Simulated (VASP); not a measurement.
# Mg2BrCl3: accuracy against cost in the precision settings and speed settings

A convergence test on Mg2BrCl3: the precision settings and speed settings. The atoms are off their equilibrium sites, so that forces can be compared too. The series runs use PBE, on a cell relaxed with PBE. The precision settings tried: PREC = Low; PREC = Medium; PREC = Normal; PREC = Single; PREC = Accurate; LREAL = Auto; ADDGRID = .TRUE.; LASPH = .TRUE.. The speed settings tried: KPAR = 1, NCORE = 1; KPAR = 1, NCORE = 2; KPAR = 1, NCORE = 8; KPAR = 2, NCORE = 1; KPAR = 2, NCORE = 4; KPAR = 8, NCORE = 1; LREAL = Auto; NSIM = 1; NSIM = 8; ALGO = Fast; ISYM = 0; PREC = Normal; LPLANE = .FALSE.. The cell is invented: it takes the structure of a Materials Project entry for MgCl2 (space group 2 there), with some of its atoms replaced by other elements, volume scaled by an estimate. It may not be a known or stable phase.

Main program and level: VASP 6.6.1; PBE; plane waves and PAW (Br, Cl, Mg); invented cell.

### Step 1. The starting structure

Before any relaxation, the start is as follows. Symmetry: P-1, No. 2, triclinic system. The conventional cell has a = 6.880 Å, b = 7.176 Å, c = 7.219 Å, α = 64.87°, β = 65.97°, γ = 77.37°. Nearest to Br lie 2 Mg at 2.38 Å. Nearest to Cl lie 2 Mg at 2.41 Å. Nearest to Cl lie 2 Mg at 2.38 Å. Nearest to Mg lie 3 Cl at 2.38 to 2.41 Å and 1 Br at 2.38 Å. It derives from MgCl2. it takes the structure of a Materials Project entry for MgCl2 (space group 2 there), with some of its atoms replaced by other elements, volume scaled by an estimate. Farther neighbours and most contacts between anions are not listed.

### Step 2. Rough relaxation of the start cell

The start is only an estimate, so a cheap relaxation brings it near a minimum before any careful run. PBE, the usual starting point, adds the gradient of the density.

File INCAR:

```
SYSTEM = Mg2BrCl3
PREC = Normal
ENCUT = 400
EDIFF = 1E-05
NELM = 60
ISMEAR = -1
SIGMA = 0.05
LREAL = .FALSE.
ALGO = Fast
GGA = PE
NBANDS = 22
LORBIT = 11
LWAVE = .FALSE.
LCHARG = .FALSE.
KPAR = 2
NCORE = 4
IBRION = 2
NSW = 40
ISIF = 3
EDIFFG = -0.04
```

File POSCAR:

```
Mg2BrCl3
1.0
    6.8800610000      0.0000000000      0.0000000000
    1.5693470000      7.0022400000      0.0000000000
    2.9396430000      2.4833380000      6.1073430000
Br Cl Mg
1 3 2
Direct
    0.5000000000      0.5000000000      0.0000000000
    0.7799170000      0.9839450000      0.8979440000
    0.2200830000      0.0160550000      0.1020560000
    0.5000000000      0.0000000000      0.5000000000
    0.4991440000      0.8660200000      0.8636450000
    0.5008560000      0.1339800000      0.1363550000
```

File KPOINTS:

```
Automatic mesh
0
Gamma
3 3 3
0 0 0
```

PAW data sets: Br, Cl and Mg (PBE family, release 64).

Started as:

```console
$ mpirun -np 8 vasp_std
```

Output:

```text
[banner, memory and clock lines left out]
running    8 mpi-ranks, on    1 nodes
 distrk:  each k-point on    4 cores,    2 groups
 distr:  one band on    4 cores,    1 groups

 POSCAR found type information on POSCAR BrClMg
 POSCAR found :  3 types and       6 ions
 LDA part: xc-table for (Slater+PW92), standard interpolation
 POSCAR, INCAR and KPOINTS ok, starting setup
 FFT: planning ... GRIDC
 FFT: planning ... GRID_SOFT
 FFT: planning ... GRID
 WAVECAR not read
 entering main loop
       N       E                     dE             d eps       ncg     rms          rms(c)
DAV:   1     0.212923588713E+03    0.21292E+03   -0.99203E+03   616   0.898E+02
DAV:   2     0.965411151227E+01   -0.20327E+03   -0.19456E+03   904   0.190E+02
DAV:   3    -0.202252332731E+02   -0.29879E+02   -0.29768E+02   772   0.832E+01
DAV:   4    -0.208549190168E+02   -0.62969E+00   -0.62920E+00   754   0.152E+01
DAV:   5    -0.208680363104E+02   -0.13117E-01   -0.13115E-01   766   0.221E+00    0.529E+00
RMM:   6    -0.199862309987E+02    0.88181E+00   -0.15414E+00   616   0.515E+00    0.361E+00
RMM:   7    -0.199184831338E+02    0.67748E-01   -0.10664E+00   616   0.411E+00    0.242E+00
RMM:   8    -0.199529874852E+02   -0.34504E-01   -0.21731E-01   616   0.226E+00    0.138E+00
RMM:   9    -0.199290578183E+02    0.23930E-01   -0.43165E-02   616   0.975E-01    0.427E-01
RMM:  10    -0.199297438368E+02   -0.68602E-03   -0.21748E-02   616   0.655E-01    0.103E-01
RMM:  11    -0.199297700474E+02   -0.26211E-04   -0.15269E-03   616   0.214E-01    0.223E-02
RMM:  12    -0.199298172262E+02   -0.47179E-04   -0.49043E-04   628   0.987E-02    0.331E-02
RMM:  13    -0.199298139440E+02    0.32821E-05   -0.81461E-05   585   0.499E-02
   1 F= -.19929814E+02 E0= -.19929814E+02  d E =-.199298E+02
 curvature:   0.00 expect dE= 0.000E+00 dE for cont linesearch  0.000E+00
 trial: gam= 0.00000 g(F)=  0.103E+00 g(S)=  0.126E+00 ort = 0.000E+00 (trialstep = 0.100E+01)
 search vector abs. value=  0.229E+00
 bond charge predicted
       N       E                     dE             d eps       ncg     rms          rms(c)
DAV:   1    -0.201424535833E+02   -0.21264E+00   -0.10250E+01   670   0.174E+01    0.201E+00
RMM:   2    -0.200841714268E+02    0.58282E-01   -0.32965E-01   616   0.360E+00    0.995E-01
RMM:   3    -0.200470107100E+02    0.37161E-01   -0.65704E-02   616   0.156E+00    0.365E-01
RMM:   4    -0.200427485510E+02    0.42622E-02   -0.29923E-02   616   0.103E+00    0.160E-01
RMM:   5    -0.200428266432E+02   -0.78092E-04   -0.27118E-03   616   0.356E-01    0.543E-02
RMM:   6    -0.200427974920E+02    0.29151E-04   -0.98009E-04   616   0.188E-01    0.340E-02
RMM:   7    -0.200428615561E+02   -0.64064E-04   -0.62299E-04   616   0.131E-01    0.583E-02
RMM:   8    -0.200427887974E+02    0.72759E-04   -0.17414E-04   616   0.731E-02    0.924E-03
RMM:   9    -0.200427913954E+02   -0.25979E-05   -0.41524E-05   542   0.384E-02
   2 F= -.20042791E+02 E0= -.20042791E+02  d E =-.112977E+00
[...]
3 F= -.20042907E+02 E0= -.20042907E+02  d E =-.113094E+00
 curvature:  -0.50 expect dE=-0.959E-03 dE for cont linesearch -0.380E-08
 trial: gam= 0.00852 g(F)=  0.115E-02 g(S)=  0.761E-03 ort =-0.416E-04 (trialstep = 0.101E+01)
 search vector abs. value=  0.192E-02
 bond charge predicted
       N       E                     dE             d eps       ncg     rms          rms(c)
DAV:   1    -0.200453347229E+02   -0.24250E-02   -0.14618E-01   742   0.199E+00    0.330E-01
RMM:   2    -0.200441342413E+02    0.12005E-02   -0.74496E-03   616   0.528E-01    0.106E-01
RMM:   3    -0.200438689449E+02    0.26530E-03   -0.23985E-03   616   0.265E-01    0.633E-02
RMM:   4    -0.200438562770E+02    0.12668E-04   -0.29996E-04   616   0.105E-01    0.394E-02
RMM:   5    -0.200438426644E+02    0.13613E-04   -0.10183E-04   616   0.596E-02    0.162E-02
RMM:   6    -0.200438449768E+02   -0.23124E-05   -0.32938E-05   475   0.310E-02
   4 F= -.20043845E+02 E0= -.20043845E+02  d E =-.937506E-03
 trial-energy change:   -0.000938  1 .order   -0.000950   -0.001922    0.000022
 step:   0.9958(harm=  0.9958)  dis= 0.00349  next Energy=   -20.043857 (dE=-0.950E-03)
 reached required accuracy - stopping structural energy minimisation
```

It took 14 s on 8 MPI ranks of AMD EPYC 7R43, shared host; peak memory 1.1 GiB.

The logs omit lines about the potential files and the build; timing stands in the text.

OUTCAR, selected parts (step 2):

```text
ion  position               nearest neighbor table
   1  0.500  0.500  0.000-   5 2.38   6 2.38
   2  0.780  0.984  0.898-   6 2.41   5 2.41
   3  0.220  0.016  0.102-   5 2.41   6 2.41
   4  0.500  0.000  0.500-   5 2.38   6 2.38
   5  0.499  0.866  0.864-   4 2.38   1 2.38   3 2.41   2 2.41   6 3.29
   6  0.501  0.134  0.136-   4 2.38   1 2.38   2 2.41   3 2.41   5 3.29

  LATTYP: Found a triclinic cell.
 ALAT       =     6.8800610000
 B/A-ratio  =     3.1839712670
 C/A-ratio  =     1.1163742055
 COS(alpha) =     0.0098619779
 COS(beta)  =     0.5130269883
 COS(gamma) =     0.8248940859

 Subroutine GETGRP returns: Found  2 space group operations
 (whereof  2 operations were pure point group operations)

The static configuration has the point symmetry S_2 .

 Found     14 irreducible k-points:

   k-points           NKPTS =     14   k-points in BZ     NKDIM =     14   number of bands    NBANDS=     22

   dimension x,y,z NGX =    36 NGY =   36 NGZ =   36
   dimension x,y,z NGXF=    72 NGYF=   72 NGZF=   72

   ENCUT  =  400.0 eV  29.40 Ry    5.42 a.u.  11.22 11.70 11.77*2*pi/ulx,y,z

   NELECT =      32.0000    total number of electrons

 k-points in reciprocal lattice and weights: Automatic mesh
   0.00000000  0.00000000  0.00000000       0.037
   0.33333333 -0.00000000  0.00000000       0.074
   0.00000000  0.33333333  0.00000000       0.074
   0.33333333  0.33333333 -0.00000000       0.074
  -0.33333333  0.33333333 -0.00000000       0.074
   0.00000000  0.00000000  0.33333333       0.074
   0.33333333 -0.00000000  0.33333333       0.074
  -0.33333333  0.00000000  0.33333333       0.074
   0.00000000  0.33333333  0.33333333       0.074
[...]
0.33333333 -0.33333333  0.33333333       0.074
  -0.33333333 -0.33333333  0.33333333       0.074

 average (electrostatic) potential at core
       1 -67.0809       2 -97.2474       3 -97.2474       4 -97.3333       5 -43.6969
       6 -43.6969

 E-fermi :  -2.7068

 k-point     1 :       0.0000    0.0000    0.0000
  band No.  band energies     occupation
    ...
     12      -4.6495      2.00000
     13      -4.5398      2.00000
     14      -4.5268      2.00000
     15      -4.0743      2.00000
     16      -3.8317      2.00000
     17       0.7622      0.00000
     18       2.9454      0.00000
     19       3.8432      0.00000
     20       3.8909      0.00000
     21       4.1650      0.00000
    ...

 k-point     2 :       0.3333   -0.0000    0.0000
  band No.  band energies     occupation
    ...
     12      -4.6742      2.00000
     13      -4.6508      2.00000
     14      -4.5429      2.00000
     15      -4.0897      2.00000
     16      -3.8276      2.00000
     17       1.1484      0.00000
     18       2.9748      0.00000
     19       3.5854      0.00000
     20       3.7997      0.00000
     21       3.9170      0.00000
    ...

 k-point     3 :       0.0000    0.3333    0.0000
  band No.  band energies     occupation
    ...
     12      -4.5915      2.00000
     13      -4.5860      2.00000
     14      -4.5195      2.00000
     15      -4.0100      2.00000
     16      -3.9732      2.00000
     17       1.4877      0.00000
     18       3.1154      0.00000
     19       3.2550      0.00000
     20       3.7694      0.00000
     21       3.8897      0.00000
    ...

  Total       -0.0374624     -0.0373498     -0.0513089      0.0053909     -0.0624397      0.0004898
  in kB       -0.2021783     -0.2015707     -0.2769060      0.0290940     -0.3369769      0.0026435
  external PRESSURE =      -0.2268850 kB  Pullay stress =       0.0000000 kB

  energy-cutoff  :      400.00
  volume of cell :      296.87
      direct lattice vectors                 reciprocal lattice vectors
     6.825052234  0.012337407 -0.020306197     0.146408367 -0.032876664 -0.057167687
     1.569463194  7.176903755 -0.107929966    -0.000418362  0.138578897 -0.056418068
     2.902553197  2.459297759  6.019214509     0.000486416  0.002373934  0.164930148

 POSITION                                       TOTAL-FORCE (eV/Angst)
 -----------------------------------------------------------------------------------
      4.19726      3.59462     -0.06412         0.000000      0.000000     -0.000000
      9.46382      9.28063      5.28475        -0.000735     -0.012310     -0.019822
      1.83325      0.36791      0.60623         0.000735      0.012310      0.019822
      4.86380      1.23582      2.99945         0.000000      0.000000     -0.000000
      7.27582      8.39317      5.07707         0.002192      0.002615      0.015363
      4.02125      1.25537      0.81391        -0.002192     -0.002615     -0.015363
 -----------------------------------------------------------------------------------
    total drift:                               -0.000000     -0.000000     -0.000000

  FREE ENERGIE OF THE ION-ELECTRON SYSTEM (eV)
  ---------------------------------------------------
  free  energy   TOTEN  =       -20.0438449768 eV

  energy  without entropy=      -20.0438449767  energy(sigma->0) =      -20.04384498

 reached required accuracy - stopping structural energy minimisation

 total charge
# of ion       s       p       d       tot
------------------------------------------
    1        1.594   3.331   0.002   4.928
    2        1.594   3.568   0.000   5.162
    3        1.594   3.568   0.000   5.162
    4        1.584   3.605   0.000   5.188
    5        0.143   0.133   0.044   0.320
    6        0.143   0.133   0.044   0.320
--------------------------------------------------
tot          6.653  14.337   0.090  21.080

[... 3 further parts left out ...]
```

The gap is read on the k-mesh alone, so it is an upper bound where the band edges lie off the mesh. The bonds form layers, held to each other by dispersion, which PBE lacks, so the spacing between them is unreliable. This relaxation is a rough one on cheap settings, only to bring the start near its minimum. The run keeps the 2 symmetry operations of its start, so it cannot find a distortion of lower symmetry.

Relaxation path:

| step | energy less that of the first step (eV) | largest force (eV/Å) | pressure (GPa) | volume (Å³) |
| --- | --- | --- | --- | --- |
| 1 | 0.0000 | 0.9916 | 0.15 | 294.23 |
| 2 | -0.1130 | 0.0746 | 0.06 | 296.02 |
| 3 | -0.1131 | 0.0945 | 0.06 | 296.08 |
| 4 | -0.1140 | 0.0233 | -0.02 | 296.87 |

| cell as run | before | after | change |
| --- | --- | --- | --- |
| a (Å) | 6.880 | 6.825 | -0.8 % |
| b (Å) | 7.176 | 7.347 | +2.4 % |
| c (Å) | 7.219 | 7.121 | -1.4 % |
| α (°) | 64.87 | 65.67 | +1.2 % |
| β (°) | 65.97 | 66.06 | +0.1 % |
| γ (°) | 77.37 | 77.56 | +0.2 % |
| volume (Å³/atom) | 49.04 | 49.48 | +0.9 % |

The atoms that moved most (Å, as changes of fractional coordinates times the final cell):

| atom | dx | dy | dz | length |
| --- | --- | --- | --- | --- |
| Mg5 | 0.003 | 0.048 | -0.018 | 0.051 |
| Mg6 | -0.003 | -0.048 | 0.018 | 0.051 |
| Cl3 | 0.010 | -0.001 | -0.002 | 0.010 |
| Cl2 | -0.010 | 0.001 | 0.002 | 0.010 |

Final coordinates:

```
Br Cl Mg
1.0
     6.82505    0.01234   -0.02031
     1.56946    7.17690   -0.10793
     2.90255    2.45930    6.01921
Br Cl Mg
1 3 2
Cartesian
  4.1973 3.5946 -0.0641
  9.4638 9.2806 5.2847
  1.8333 0.3679 0.6062
  4.8638 1.2358 2.9995
  7.2758 8.3932 5.0771
  4.0212 1.2554 0.8139
```

A gap read on the k-mesh alone can miss the band edges.

This step gave:

| Property | Result |
| --- | --- |
| electrons | 32 |
| bands | 22 |
| irreducible k-points | 14 |
| symmetry operations | 2 |
| free energy (TOTEN) | -20.04 eV |
| Fermi energy | -2.707 eV |
| pressure | -0.02269 GPa |
| metallic | no |
| valence top at k | 0.3333, 0, 0 |
| conduction bottom at k | 0, 0, 0 |
| least direct gap at k | 0, 0, 0 |
| SCF cycles over all ionic steps | 32 |
| gap on the k-mesh | 4.590 eV |
| least direct gap on the k-mesh | 4.594 eV |

It ends with a largest force of 0.023 eV/Å and a pressure of -0.02 GPa.

(Continued in part 2 of 5.)

[Lines on the potential files, build, host, timing and source positions are cut from VASP's logs without a mark.]

[Logs are printed without paths, hosts, clocks, repeated set-up lines and the standing remarks that a program may print on its own settings, such as how far it seeks lower states.]

[Hosts, paths, dates, database ids (printed as entryN), source tags and the programs' standing remarks are cut or masked in the printed files.]

[A measured line is paired with the nearest computed mode of its activity, which favours agreement.]

[In band tables of VASP the shares of atoms and orbitals are scaled to a sum of 1 inside the atoms' spheres.]
